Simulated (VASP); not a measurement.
# Lattice of FeCO3 (Siderite) across functionals and dispersion corrections, part 3 of 4

Aim: relax FeCO3 (Siderite) at several levels and hold each cell against experiment. The start is a cell from a database of measured crystal structures.

VASP 6.6.1, plane waves and PAW; the level of theory is named at each step.

So far. Step 2 (Relaxation with LDA): It ends with a largest force of 0.002 eV/Å and a pressure of 0.04 GPa. The volume lies -8.2 % from that of the database's start, which holds the thermal and zero-point expansion of its experiment. LDA is known to overbind. The conventional cell has a = 4.636 and c = 14.436 Å. Step 3 (Relaxation with PBEsol): It ends at 9.395 Å³/atom, -3.7 % from the start, with -0.06 GPa left. The conventional cell has a = 4.678 and c = 14.873 Å.

**4. Relaxation with r2SCAN**

This step: r2SCAN, spin-polarised from a ferromagnetic start; plane waves and PAW (Fe, C, O) (VASP 6.6.1).

r2SCAN adds the kinetic-energy density, costs more than a GGA and is run with LASPH.

Input file INCAR:

```
SYSTEM = FeCO3
PREC = Accurate
ENCUT = 560
EDIFF = 1E-06
NELM = 100
ISMEAR = -1
SIGMA = 0.05
LREAL = .FALSE.
ALGO = Normal
METAGGA = R2SCAN
LASPH = .TRUE.
NBANDS = 49
ISPIN = 2
MAGMOM = 3 3 0 0 0 0 0 0 0 0
LMAXMIX = 4
LORBIT = 11
LWAVE = .FALSE.
LCHARG = .FALSE.
KPAR = 8
IBRION = 2
NSW = 60
ISIF = 3
EDIFFG = -0.01
```

Input file POSCAR:

```
FeCO3
1.0
    2.3443500000      4.0605333107      0.0000000000
   -2.3443500000      4.0605333107      0.0000000000
    0.0000000000     -2.7070222071      5.1243333333
Fe C O
2 2 6
Direct
    0.0000000000      0.0000000000      0.0000000000
    0.5000000000      0.5000000000      0.5000000000
    0.2500000000      0.2500000000      0.7500000000
    0.7500000000      0.7500000000      0.2500000000
    0.5243000000      0.9757000000      0.7500000000
    0.2500000000      0.5243000000      0.7500000000
    0.9757000000      0.2500000000      0.7500000000
    0.4757000000      0.0243000000      0.2500000000
    0.7500000000      0.4757000000      0.2500000000
    0.0243000000      0.7500000000      0.2500000000
```

Input file KPOINTS:

```
Automatic mesh
0
Gamma
6 6 6
0 0 0
```

Potentials, in the order of the species: Fe, C and O (PBE family, release 64).

The run is started by

```bash
mpirun -np 8 vasp_std
```

Log:

```text
[banner, memory and clock lines left out]
running    8 mpi-ranks, on    1 nodes
[...]
[... a notice as in an earlier step ...]

 [... a notice as in an earlier step ...]

 LDA part: xc-table for (None), standard interpolation
 POSCAR, INCAR and KPOINTS ok, starting setup
[...]
entering main loop
       N       E                     dE             d eps       ncg     rms          rms(c)
DAV:   1     0.669991821020E+03    0.66999E+03   -0.29710E+04  6296   0.144E+03
DAV:   2    -0.338427591056E+02   -0.70383E+03   -0.63142E+03  6723   0.396E+02
DAV:   3    -0.121825389881E+03   -0.87983E+02   -0.83151E+02  7145   0.158E+02
DAV:   4    -0.125360425774E+03   -0.35350E+01   -0.34615E+01  8196   0.325E+01
[...]
DAV:  19    -0.982277101486E+02   -0.33970E-05   -0.17926E-05  7909   0.305E-02    0.556E-03
DAV:  20    -0.982277117353E+02   -0.15866E-05   -0.63137E-06  5241   0.107E-02    0.334E-03
DAV:  21    -0.982277117204E+02    0.14877E-07   -0.81130E-07  4110   0.732E-03
   1 F= -.98227712E+02 E0= -.98187902E+02  d E =-.982277E+02  mag=     8.0000
[... from here on, the cycles between the ionic steps are left out ...]
   2 F= -.98180190E+02 E0= -.98140683E+02  d E =0.475213E-01  mag=     8.0000
   3 F= -.98238461E+02 E0= -.98198706E+02  d E =-.107488E-01  mag=     8.0000
   4 F= -.98250325E+02 E0= -.98211579E+02  d E =-.118642E-01  mag=     8.0000
   5 F= -.98250640E+02 E0= -.98212083E+02  d E =-.121792E-01  mag=     8.0000
   6 F= -.98253066E+02 E0= -.98214771E+02  d E =-.242595E-02  mag=     8.0000
   7 F= -.98255734E+02 E0= -.98218188E+02  d E =-.509386E-02  mag=     8.0000
   8 F= -.98251604E+02 E0= -.98214178E+02  d E =0.412921E-02  mag=     8.0000
   9 F= -.98256000E+02 E0= -.98218486E+02  d E =-.266541E-03  mag=     8.0000
[...]
reached required accuracy - stopping structural energy minimisation
```

Wall time 46 min (8 MPI ranks of AMD EPYC 7571, shared host); peak memory 3.9 GiB; 6.2 h of CPU time.

OUTCAR, selected parts (step 4):

```text
  Total       -0.0341787     -0.0341787     -0.0619787      0.0000000     -0.0000000     -0.0000000
  in kB       -0.5717095     -0.5717095     -1.0367207      0.0000000     -0.0000000     -0.0000000
  external PRESSURE =      -0.7267133 kB  Pullay stress =       0.0000000 kB

 POSITION                                       TOTAL-FORCE (eV/Angst)
 -----------------------------------------------------------------------------------
     -0.00000      0.00000      0.00000         0.000000     -0.000000     -0.000000
     -0.00000      2.71520      2.50037         0.000000     -0.000000      0.000000
     -0.00000      0.00000      3.75056         0.000000     -0.000000     -0.000000
     -0.00000      5.43040      1.25019         0.000000     -0.000000     -0.000000
     -1.06045      4.07280      3.75056         0.001907     -0.000000      0.000000
     -0.64549      1.11803      3.75056        -0.000953      0.001651     -0.000000
      1.70594      2.95477      3.75056        -0.000953     -0.001651      0.000000
      1.06045      1.35760      1.25019        -0.001907     -0.000000     -0.000000
      0.64549      4.31237      1.25019         0.000953     -0.001651      0.000000
     -1.70594      2.47563      1.25019         0.000953      0.001651     -0.000000
 -----------------------------------------------------------------------------------
    total drift:                               -0.000000     -0.000000      0.000000

  FREE ENERGIE OF THE ION-ELECTRON SYSTEM (eV)
  ---------------------------------------------------
  free  energy   TOTEN  =       -98.2560001507 eV

  energy  without entropy=      -98.1809725938  energy(sigma->0) =      -98.21848637

 magnetization (x)
# of ion       s       p       d       tot
------------------------------------------
    1        0.020   0.015   3.641   3.676
    2        0.020   0.015   3.641   3.676
    3        0.002   0.018   0.000   0.019
    4        0.002   0.018   0.000   0.019
    5        0.010   0.061   0.000   0.071
    6        0.010   0.061   0.000   0.071
    7        0.010   0.061   0.000   0.071
    8        0.010   0.061   0.000   0.071
    9        0.010   0.061   0.000   0.071
   10        0.010   0.061   0.000   0.071
--------------------------------------------------
tot          0.104   0.431   7.283   7.818

[... 2 parts as in an earlier step ...]

[... 2 further parts left out ...]
[key lines of the parts left out:]
E-fermi :   5.0847
```

Step by step:

```
step  energy less that of the first step (eV)  largest force (eV/Å)  pressure (GPa)  volume (Å³)
   1                                   0.0000                0.4132           -0.30        97.56
   2                                   0.0475                1.1506           -5.58        97.30
   3                                  -0.0107                0.0799           -1.94        97.48
   4                                  -0.0226                0.0610           -0.10        95.99
   5                                  -0.0229                0.0589            0.27        95.71
   6                                  -0.0254                0.0218            0.26        95.72
   7                                  -0.0280                0.0730            0.28        95.73
   8                                  -0.0239                0.2779           -1.42        96.00
   9                                  -0.0283                0.0019           -0.07        95.78
```

```
conventional cell, symmetrised  before   after  change
                         a (Å)   4.689   4.703  +0.3 %
                         b (Å)   4.689   4.703  +0.3 %
                         c (Å)  15.373  15.002  -2.4 %
              volume (Å³/atom)    9.76    9.58  -1.8 %
```

The relaxed structure:

```cif
data_structure
_symmetry_space_group_name_H-M 'P 1'
_symmetry_Int_Tables_number 1
_cell_length_a 4.7029
_cell_length_b 4.7029
_cell_length_c 5.6903
_cell_angle_alpha 114.408
_cell_angle_beta 114.408
_cell_angle_gamma 60.000
_cell_volume 95.78
loop_
_atom_site_label
_atom_site_type_symbol
_atom_site_fract_x
_atom_site_fract_y
_atom_site_fract_z
_atom_site_occupancy
Fe1 Fe 0.00000 0.00000 0.00000 1
Fe2 Fe 0.50000 0.50000 0.50000 1
C3 C 0.25000 0.25000 0.75000 1
C4 C 0.75000 0.75000 0.25000 1
O5 O 0.52451 0.97549 0.75000 1
O6 O 0.25000 0.52451 0.75000 1
O7 O 0.97549 0.25000 0.75000 1
O8 O 0.47549 0.02451 0.25000 1
O9 O 0.75000 0.47549 0.25000 1
O10 O 0.02451 0.75000 0.25000 1
```

Spin moment in the PAW sphere by atom:

```
atom  spin moment in the PAW sphere (μB)
 Fe1                                3.68
 Fe2                                3.68
  C3                                0.02
  C4                                0.02
  O5                                0.07
  O6                                0.07
  O7                                0.07
  O8                                0.07
  O9                                0.07
 O10                                0.07
```

It ends at 9.578 Å³/atom, -1.8 % from the start, with -0.07 GPa left. The conventional cell has a = 4.703 and c = 15.002 Å.

**5. Relaxation with r2SCAN + rVV10**

This step: r2SCAN with rVV10, spin-polarised from a ferromagnetic start; plane waves and PAW (Fe, C, O) (VASP 6.6.1).

LUSE_VDW switches on a nonlocal correlation term for dispersion.

INCAR: that of step 4 with these lines changed.

```diff
@@ -10,2 +10,6 @@
 METAGGA = R2SCAN
+LUSE_VDW = .TRUE.
+IVDW_NL = 2
+BPARAM = 11.95
+CPARAM = 0.0093
 LASPH = .TRUE.
```

POSCAR is that of step 4.

KPOINTS is that of step 4.

The run is started by

```bash
mpirun -np 8 vasp_std
```

Log:

```text
[banner, memory and clock lines left out]
running    8 mpi-ranks, on    1 nodes
[...]
[... a notice as in an earlier step ...]

|                                                                             |
|               ----> ADVICE to this user running VASP <----                  |
|                                                                             |
|     You have switched on vdW-DFT.                                           |
|     This routine was written and supplied by Jiri Klimes. We recommend      |
|     that you carefully read and cite the following publications:            |
|       J. Klimes, D.R. Bowler, A. Michelides                                 |
|          J. Phys.: Cond Matt. 22 022201 (2010)                              |
|       J. Klimes, D.R. Bowler, A. Michelides                                 |
|          Phys. Rev. B. 83, 195131 (2011)                                    |
|     and references therein.                                                 |
|                                                                             |

 [... a notice as in an earlier step ...]

 LDA part: xc-table for (None), standard interpolation
 POSCAR, INCAR and KPOINTS ok, starting setup
[...]
entering main loop
       N       E                     dE             d eps       ncg     rms          rms(c)
Total rVV10 correction in eV:      1.4828236    64.0362685
Total rVV10 correction in eV:      1.4828236    64.0362685
Total rVV10 correction in eV:      1.4828236    64.0362685
Total rVV10 correction in eV:      1.4828236    64.0362685
Total rVV10 correction in eV:      1.4828236    64.0362685
Total rVV10 correction in eV:      1.4828236    64.0362685
Total rVV10 correction in eV:      1.4828236    64.0362685
Total rVV10 correction in eV:      1.4828236    64.0362685
DAV:   1     0.670671494205E+03    0.67067E+03   -0.29691E+04  6296   0.144E+03
DAV:   2    -0.322308789906E+02   -0.70290E+03   -0.63063E+03  6716   0.395E+02
DAV:   3    -0.120174022578E+03   -0.87943E+02   -0.83097E+02  7155   0.157E+02
DAV:   4    -0.123713722565E+03   -0.35397E+01   -0.34666E+01  8188   0.325E+01
DAV:   5    -0.123834591601E+03   -0.12087E+00   -0.12072E+00  8495   0.582E+00    0.321E+01
Total rVV10 correction in eV:      1.5431260    64.0362694
Total rVV10 correction in eV:      1.5431260    64.0362694
Total rVV10 correction in eV:      1.5431260    64.0362694
Total rVV10 correction in eV:      1.5431260    64.0362694
Total rVV10 correction in eV:      1.5431260    64.0362694
Total rVV10 correction in eV:      1.5431260    64.0362694
Total rVV10 correction in eV:      1.5431260    64.0362694
Total rVV10 correction in eV:      1.5431260    64.0362694
DAV:   6    -0.105930807827E+03    0.17904E+02   -0.16726E+02  8861   0.855E+01    0.668E+01
[...]
Total rVV10 correction in eV:      1.6102382    64.0362689
Total rVV10 correction in eV:      1.6102382    64.0362689
Total rVV10 correction in eV:      1.6102382    64.0362689
Total rVV10 correction in eV:      1.6102382    64.0362689
Total rVV10 correction in eV:      1.6102382    64.0362689
Total rVV10 correction in eV:      1.6102382    64.0362689
Total rVV10 correction in eV:      1.6102382    64.0362689
Total rVV10 correction in eV:      1.6102382    64.0362689
DAV:   3    -0.966299263605E+02    0.40382E-03   -0.40980E-03  8039   0.509E-01    0.223E-01
Total rVV10 correction in eV:      1.6103485    64.0362689
Total rVV10 correction in eV:      1.6103485    64.0362689
Total rVV10 correction in eV:      1.6103485    64.0362689
Total rVV10 correction in eV:      1.6103485    64.0362689
Total rVV10 correction in eV:      1.6103485    64.0362689
Total rVV10 correction in eV:      1.6103485    64.0362689
Total rVV10 correction in eV:      1.6103485    64.0362689
Total rVV10 correction in eV:      1.6103485    64.0362689
DAV:   4    -0.966297933014E+02    0.13306E-03   -0.19151E-04  9136   0.107E-01    0.120E-01
Total rVV10 correction in eV:      1.6103902    64.0362689
Total rVV10 correction in eV:      1.6103902    64.0362689
Total rVV10 correction in eV:      1.6103902    64.0362689
Total rVV10 correction in eV:      1.6103902    64.0362689
Total rVV10 correction in eV:      1.6103902    64.0362689
Total rVV10 correction in eV:      1.6103902    64.0362689
Total rVV10 correction in eV:      1.6103902    64.0362689
Total rVV10 correction in eV:      1.6103902    64.0362689
DAV:   5    -0.966297418992E+02    0.51402E-04   -0.66125E-05  8652   0.532E-02    0.440E-02
Total rVV10 correction in eV:      1.6104089    64.0362689
Total rVV10 correction in eV:      1.6104089    64.0362689
Total rVV10 correction in eV:      1.6104089    64.0362689
Total rVV10 correction in eV:      1.6104089    64.0362689
Total rVV10 correction in eV:      1.6104089    64.0362689
Total rVV10 correction in eV:      1.6104089    64.0362689
Total rVV10 correction in eV:      1.6104089    64.0362689
Total rVV10 correction in eV:      1.6104089    64.0362689
DAV:   6    -0.966297497321E+02   -0.78328E-05   -0.10473E-05  8580   0.323E-02    0.155E-02
 hard stop encountered!  aborting job ...
|                                                                             |
|           W    W    AA    RRRRR   N    N  II  N    N   GGGG   !!!           |
|           W    W   A  A   R    R  NN   N  II  NN   N  G    G  !!!           |
|           W    W  A    A  R    R  N N  N  II  N N  N  G       !!!           |
|           W WW W  AAAAAA  RRRRR   N  N N  II  N  N N  G  GGG   !            |
|           WW  WW  A    A  R   R   N   NN  II  N   NN  G    G                |
|           W    W  A    A  R    R  N    N  II  N    N   GGGG   !!!           |
|                                                                             |
|     The electronic self-consistency was not achieved in the given           |
|     number of steps (NELM). The forces and other quantities evaluated       |
|     might not be reliable so examine the results carefully. If you find     |
|     spurious results, we suggest increasing NELM, if you were close to      |
|     convergence or switching to a different ALGO or adjusting the           |
|     density mixing parameters otherwise.                                    |
|                                                                             |

 soft stop encountered!  aborting job ...
```

Run time: 49 min. Hardware: 8 MPI ranks.

The run was stopped at its time limit, by a STOPCAR file.

By then 4 ionic steps had been finished.

More ranks or a longer limit would be the way on, or going on from the last geometry.

**6. Relaxation with BLYP + D3(BJ)**

This step: BLYP with D3(BJ), spin-polarised from a ferromagnetic start; plane waves and PAW (Fe, C, O) (VASP 6.6.1).

BLYP comes from molecular chemistry and underbinds dense solids. A dispersion term adds the long-range attraction that semilocal functionals lack. D3 with Becke-Johnson damping keeps a finite attraction at short range.

Input file INCAR:

```
SYSTEM = FeCO3
PREC = Accurate
ENCUT = 560
EDIFF = 1E-06
NELM = 100
ISMEAR = -1
SIGMA = 0.05
LREAL = .FALSE.
ALGO = Normal
GGA = B5
ALDAX = 1
AGGAX = 1
AGGAC = 1
ALDAC = 0
IVDW = 12
VDW_S6 = 1
VDW_S8 = 2.6996
VDW_A1 = 0.4298
VDW_A2 = 4.2359
NBANDS = 49
ISPIN = 2
MAGMOM = 3 3 0 0 0 0 0 0 0 0
LASPH = .TRUE.
LMAXMIX = 4
LORBIT = 11
LWAVE = .FALSE.
LCHARG = .FALSE.
KPAR = 8
IBRION = 2
NSW = 60
ISIF = 3
EDIFFG = -0.01
```

POSCAR is that of step 5.

KPOINTS is that of step 5.

The run is started by

```bash
mpirun -np 8 vasp_std
```

Log:

```text
[banner, memory and clock lines left out]
running    8 mpi-ranks, on    1 nodes
[...]
[... a notice as in an earlier step ...]

 [... a notice as in an earlier step ...]

 LDA part: xc-table for (Slater(with rela. corr.)+VWN5), standard interpolation
 POSCAR, INCAR and KPOINTS ok, starting setup
[...]
entering main loop
       N       E                     dE             d eps       ncg     rms          rms(c)
DAV:   1     0.695102790453E+03    0.69510E+03   -0.29225E+04  6296   0.141E+03
DAV:   2     0.677332034926E+01   -0.68833E+03   -0.61827E+03  6704   0.387E+02
DAV:   3    -0.790210497295E+02   -0.85794E+02   -0.80413E+02  7077   0.154E+02
DAV:   4    -0.824222834792E+02   -0.34012E+01   -0.33255E+01  8214   0.317E+01
[...]
DAV:  16    -0.722247284164E+02   -0.61116E-05   -0.24649E-05  9639   0.545E-02    0.204E-02
DAV:  17    -0.722247271583E+02    0.12582E-05   -0.84274E-06  7289   0.338E-02    0.831E-03
DAV:  18    -0.722247267199E+02    0.43832E-06   -0.22606E-06  6008   0.183E-02
   1 F= -.75654563E+02 E0= -.75612034E+02  d E =-.756546E+02  mag=     7.9999
[... from here on, the cycles between the ionic steps are left out ...]
   2 F= -.75294978E+02 E0= -.75252539E+02  d E =0.359586E+00  mag=     8.0000
   3 F= -.75691710E+02 E0= -.75649143E+02  d E =-.371463E-01  mag=     8.0000
   4 F= -.75691759E+02 E0= -.75649194E+02  d E =-.371955E-01  mag=     8.0000
   5 F= -.75691750E+02 E0= -.75649186E+02  d E =-.371868E-01  mag=     8.0000
   6 F= -.75696383E+02 E0= -.75654072E+02  d E =-.463235E-02  mag=     8.0000
   7 F= -.75703768E+02 E0= -.75662227E+02  d E =-.120178E-01  mag=     8.0000
   8 F= -.75704326E+02 E0= -.75663097E+02  d E =-.125759E-01  mag=     8.0000
   9 F= -.75704707E+02 E0= -.75663335E+02  d E =-.381112E-03  mag=     8.0000
  10 F= -.75704881E+02 E0= -.75663558E+02  d E =-.554349E-03  mag=     8.0000
  11 F= -.75703819E+02 E0= -.75662430E+02  d E =0.106199E-02  mag=     8.0000
  12 F= -.75705003E+02 E0= -.75663663E+02  d E =-.122378E-03  mag=     8.0000
[...]
reached required accuracy - stopping structural energy minimisation
```

Run time: 18 min. Hardware: 8 MPI ranks; peak memory 3.8 GiB.

(Part 3 of 4 ends here.)

[Lines on the potential files, build, host, timing and source positions are cut from VASP's logs without a mark.]

[Logs are printed without paths, hosts, clocks, repeated set-up lines and the standing remarks that a program may print on its own settings, such as how far it seeks lower states.]

[Hosts, paths, dates, database ids (printed as entryN), source tags and the programs' standing remarks are cut or masked in the printed files.]

[A measured line is paired with the nearest computed mode of its activity, which favours agreement.]

[In band tables of VASP the shares of atoms and orbitals are scaled to a sum of 1 inside the atoms' spheres.]
